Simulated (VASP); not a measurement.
# Cd4TeSe3 (Pmm2) in VASP: a series of runs, part 2 of 2

VASP 6.6.1. Earlier steps stand in the parts before.

### 3 Single point, PBE

This run uses another cell than the first one, of 31.25 Å³/atom, 0.996 times its volume.

File INCAR:

```
SYSTEM = Cd4TeSe3
PREC = Accurate
ENCUT = 520
EDIFF = 1E-6
ISMEAR = 0
SIGMA = 0.02
LREAL = .FALSE.
LASPH = .TRUE.
NELM = 100
ALGO = Fast
ISIF = 2
LWAVE = .FALSE.
LCHARG = .FALSE.
GGA = PE
NBANDS = 46
```

File KPOINTS:

```
regular mesh
0
G
  8 4 6
  0 0 0
```

File POSCAR:

```
Cd4TeSe3
1.0
    4.4612664930      0.0000000000      0.0000000000
    0.0000000000      8.9257854587      0.0000000000
    0.0000000000      0.0000000000      6.2788604240
Cd Te Se
4 1 3
Direct
    0.0000000000      0.2382991420      0.0086280129
    0.5000000000      0.0000000000      0.5078368254
    0.0000000000      0.7617008580      0.0086280129
    0.5000000000      0.5000000000      0.4741638968
    0.0000000000      0.5000000000      0.7509158219
    0.5000000000      0.2423904216      0.2502390714
    0.0000000000      0.0000000000      0.7493492872
    0.5000000000      0.7576095784      0.2502390714
```

Potentials or basis: VASP PAW PBE potentials, release 64 (Cd, Te, Se).

Run with:

```console
> cat potpaw_PBE.64/Cd/POTCAR potpaw_PBE.64/Te/POTCAR potpaw_PBE.64/Se/POTCAR > POTCAR
> mpirun -np 1 vasp_std > vasp.out
```

OUTCAR:

```text
SYSTEM = Cd4TeSe3
   PREC = Accurate
   ENCUT = 520
   EDIFF = 1E-6
   ISMEAR = 0
   LREAL = .FALSE.
   LASPH = .TRUE.
   NELM = 100
   ISIF = 2
   GGA = PE

 ion  position               nearest neighbor table
   1  0.000  0.238  0.009-   7 2.68   6 2.70   6 2.70   5 2.84
   2  0.500  0.000  0.508-   7 2.70   7 2.70   8 2.70   6 2.70
   3  0.000  0.762  0.009-   7 2.68   8 2.70   8 2.70   5 2.84
   4  0.500  0.500  0.474-   6 2.70   8 2.70   5 2.83   5 2.83
   5  0.000  0.500  0.751-   4 2.83   4 2.83   1 2.84   3 2.84
   6  0.500  0.242  0.250-   4 2.70   1 2.70   1 2.70   2 2.70
   7  0.000  0.000  0.749-   1 2.68   3 2.68   2 2.70   2 2.70
   8  0.500  0.758  0.250-   4 2.70   3 2.70   3 2.70   2 2.70

  LATTYP: Found a simple orthorhombic cell.
 ALAT       =     4.4612664930
 B/A-ratio  =     1.4074165786
 C/A-ratio  =     2.0007290469

  Lattice vectors:

 A1 = (  -4.4612664930,   0.0000000000,   0.0000000000)
 A2 = (   0.0000000000,   0.0000000000,   6.2788604240)
 A3 = (   0.0000000000,   8.9257854587,   0.0000000000)

Analysis of symmetry for initial positions (statically):
=====================================================================
 Subroutine PRICEL returns:
 Original cell was already a primitive cell.

 Routine SETGRP: Setting up the symmetry group for a
 simple orthorhombic supercell.

 Subroutine GETGRP returns: Found  4 space group operations
 (whereof  4 operations were pure point group operations)
 out of a pool of  8 trial point group operations.

The static configuration has the point symmetry C_2v.

Analysis of symmetry for dynamics (positions and initial velocities):
=====================================================================
 Subroutine PRICEL returns:
 Original cell was already a primitive cell.

 Routine SETGRP: Setting up the symmetry group for a
 simple orthorhombic supercell.

 Subroutine GETGRP returns: Found  4 space group operations
 (whereof  4 operations were pure point group operations)
 out of a pool of  8 trial point group operations.

The dynamic configuration has the point symmetry C_2v.

 Subroutine INISYM returns: Found  4 space group operations
 (whereof  4 operations are pure point group operations),
 and found     1 'primitive' translations

----------------------------------------------------------------------------------------

                                     Primitive cell

  volume of cell :     250.0262

  direct lattice vectors                    reciprocal lattice vectors
     4.461266493  0.000000000  0.000000000     0.224151595  0.000000000  0.000000000
     0.000000000  8.925785459  0.000000000     0.000000000  0.112034958  0.000000000
     0.000000000  0.000000000  6.278860424     0.000000000  0.000000000  0.159264569

  length of vectors
     4.461266493  8.925785459  6.278860424     0.224151595  0.112034958  0.159264569

  position of ions in fractional coordinates (direct lattice)
     0.000000000  0.238299142  0.008628013
     0.500000000  0.000000000  0.507836825
     0.000000000  0.761700858  0.008628013
     0.500000000  0.500000000  0.474163897
     0.000000000  0.500000000  0.750915822
     0.500000000  0.242390422  0.250239071
     0.000000000  0.000000000  0.749349287
     0.500000000  0.757609578  0.250239071

[... 62 lines left out ...]
  0.375000  0.250000  0.166667      8.000000
 [... further k-points ...]
   k-points           NKPTS =     60   k-points in BZ     NKDIM =     60   number of bands    NBANDS=     46
   number of dos      NEDOS =    301   number of ions     NIONS =      8
   total plane-waves  NPLWV = 120960
   dimension x,y,z NGX =    36 NGY =   70 NGZ =   48
   dimension x,y,z NGXF=    72 NGYF=  140 NGZF=   96
   ions per type =               4   1   3
   NGX,Y,Z   is equivalent  to a cutoff of  13.42, 13.04, 12.71 a.u.
   NGXF,Y,Z  is equivalent  to a cutoff of  26.83, 26.08, 25.42 a.u.
 SYSTEM =  Cd4TeSe3
   PREC   = accura    normal or accurate (medium, high low for compatibility)
   ISTART =      0    job   : 0-new  1-cont  2-samecut
   ICHARG =      2    charge: 1-file 2-atom 10-const
   ISPIN  =      1    spin polarized calculation?
   LNONCOLLINEAR =      F non collinear calculations
   LSORBIT =      F    spin-orbit coupling
   LASPH  =      T    aspherical Exc in radial PAW
   ENCUT  =  520.0 eV  38.22 Ry    6.18 a.u.   8.29 16.60 11.67*2*pi/ulx,y,z
   NELM   =    100;   NELMIN=  2; NELMDL= -5     # of ELM steps
   EDIFF  = 0.1E-05   stopping-criterion for ELM
   LREAL  =      F    real-space projection
   EDIFFG = 0.1E-04   stopping-criterion for IOM
   NSW    =      0    number of steps for IOM
   IBRION =     -1    ionic relax: 0-MD 1-quasi-New 2-CG
   NFREE  =      0    steps in history (QN), initial steepest desc. (CG)
   ISIF   =      2    stress and relaxation
   ISYM   =      2    0-nonsym 1-usesym 2-fastsym
   POTIM  = 0.5000    time-step for ionic-motion
   TEBEG  =    0.0;   TEEND  =   0.0 temperature during run
   PSTRESS=    0.0 pullay stress
   NELECT =      72.0000    total number of electrons
   NUPDOWN=      -1.0000    fix difference up-down
   EMIN   =  10.00;   EMAX   =-10.00  energy-range for DOS
   EFERMI =   0.00;   METHOD = LEGACY
   ISMEAR =     0;   SIGMA  =   0.02  broadening in eV -4-tet -1-fermi 0-gaus
   EFERMI_NEDOS =   21; number of points for ismear=-14 and -15
   IALGO  =     68    algorithm
   IMIX   =      4    mixing-type and parameters
     AMIX     =   0.40;   BMIX     =  1.00
     AMIX_MAG =   1.60;   BMIX_MAG =  1.00
  volume/ion in A,a.u.               =      31.25       210.91
  Fermi-wavevector in a.u.,A,eV,Ry     =   1.081078  2.042942 15.901543  1.168730
  Thomas-Fermi vector in A             =   2.217086
   LORBIT       =      0    0 simple, 1 ext, 2 COOP (PROOUT), +10 PAW based schemes
   GGA     = PE    functional components
   LHFCALC =     F    Hartree Fock is set to
   AEXX    =    0.0000 exact exchange contribution
   IVDW    =     0    specifies the selected vdW correction
   LEPSILON=     F    determine dielectric tensor
   LRPA    =     F    only Hartree local field effects (RPA)
 non-spin polarized calculation
 RMM-DIIS sequential band-by-band and
 Gauss-broadening in eV      SIGMA  =   0.02
  energy-cutoff  :      520.00
  volume of cell :      250.03
 maximum number of plane-waves:      6776
 NGX is ok and might be reduce to    36
   NGX = 17   NGY = 33   NGZ = 23

 number of electron      72.0000008 magnetization

 Free energy of the ion-electron system (eV)
  ---------------------------------------------------
  ext. energy  EPLUGINS =         0.00000000
  ---------------------------------------------------
  free energy    TOTEN  =       -21.24710249 eV

  energy without entropy =      -21.24710249  energy(sigma->0) =      -21.24710249

 E-fermi :   1.1431     XC(G=0):  -8.5622

 val. band max:        1.0480959689   @ k =   0.0000   0.0000   0.0000
 cond. band min:       1.3777371381   @ k =   0.0000   0.0000   0.0000
 fundamental gap:      0.3296411691
 Fermi energy:         1.1430862838

 k-point     1 :       0.0000    0.0000    0.0000
  band No.  band energies     occupation
      1     -11.3880      2.00000
      2     -11.1354      2.00000
      3     -11.0895      2.00000
      4      -9.4436      2.00000
      5      -6.9593      2.00000
      6      -6.9556      2.00000
[... 1165 lines left out ...]
     45       7.1587      0.00000
     46       7.2118      0.00000

 [... further k-points ...]

------------------------ aborting loop because EDIFF is reached ----------------------------------------

  FORCE on cell =-STRESS in cart. coord.  units (eV):
  Direction    XX          YY          ZZ          XY          YZ          ZX
  --------------------------------------------------------------------------------------
  -------------------------------------------------------------------------------------
  Total        0.3148959      0.3075402      0.3738119      0.0000000      0.0000000      0.0000000
  in kB        2.0178651      1.9707295      2.3954011      0.0000000      0.0000000      0.0000000
  external PRESSURE =       2.1279985 kB  Pullay stress =       0.0000000 kB

 VOLUME and BASIS-vectors are now :
 -----------------------------------------------------------------------------
  energy-cutoff  :      520.00
  volume of cell :      250.03
      direct lattice vectors                 reciprocal lattice vectors
     4.461266493  0.000000000  0.000000000     0.224151595  0.000000000  0.000000000
     0.000000000  8.925785459  0.000000000     0.000000000  0.112034958  0.000000000
     0.000000000  0.000000000  6.278860424     0.000000000  0.000000000  0.159264569

 POSITION                                       TOTAL-FORCE (eV/Angst)
 -----------------------------------------------------------------------------------
      0.00000      2.12701      0.05417         0.000000      0.017688     -0.004516
      2.23063      0.00000      3.18864         0.000000      0.000000      0.003183
      0.00000      6.79878      0.05417         0.000000     -0.017688     -0.004516
      2.23063      4.46289      2.97721         0.000000      0.000000      0.008011
      0.00000      4.46289      4.71490         0.000000      0.000000      0.004306
      2.23063      2.16352      1.57122         0.000000     -0.001313      0.000892
      0.00000      0.00000      4.70506         0.000000      0.000000     -0.008252
      2.23063      6.76226      1.57122         0.000000      0.001313      0.000892
 -----------------------------------------------------------------------------------
    total drift:                                0.000000      0.000000      0.001216

  FREE ENERGIE OF THE ION-ELECTRON SYSTEM (eV)
  ---------------------------------------------------
  free  energy   TOTEN  =       -21.2471024936 eV

  energy  without entropy=      -21.2471024936  energy(sigma->0) =      -21.24710249
```

Wall time 5.1 min (1 thread of Intel Xeon 6975P-C (Granite Rapids), shared host); peak memory 0.74 GiB.

Results:

- Free energy: -21.2471 eV
- Pressure: 0.2 GPa
- Largest force: 0.018 eV/Å
- Band gap on the k mesh: 0.33 eV, direct

Forces on the atoms (eV/Å):
```
Cd   0.000  0.018 -0.005
Cd   0.000  0.000  0.003
Cd   0.000 -0.018 -0.005
Cd   0.000  0.000  0.008
Te   0.000  0.000  0.004
Se   0.000 -0.001  0.001
Se   0.000  0.000 -0.008
Se   0.000  0.001  0.001
```

Caveat: spin-orbit coupling is left out, which moves the levels of the heavy elements.
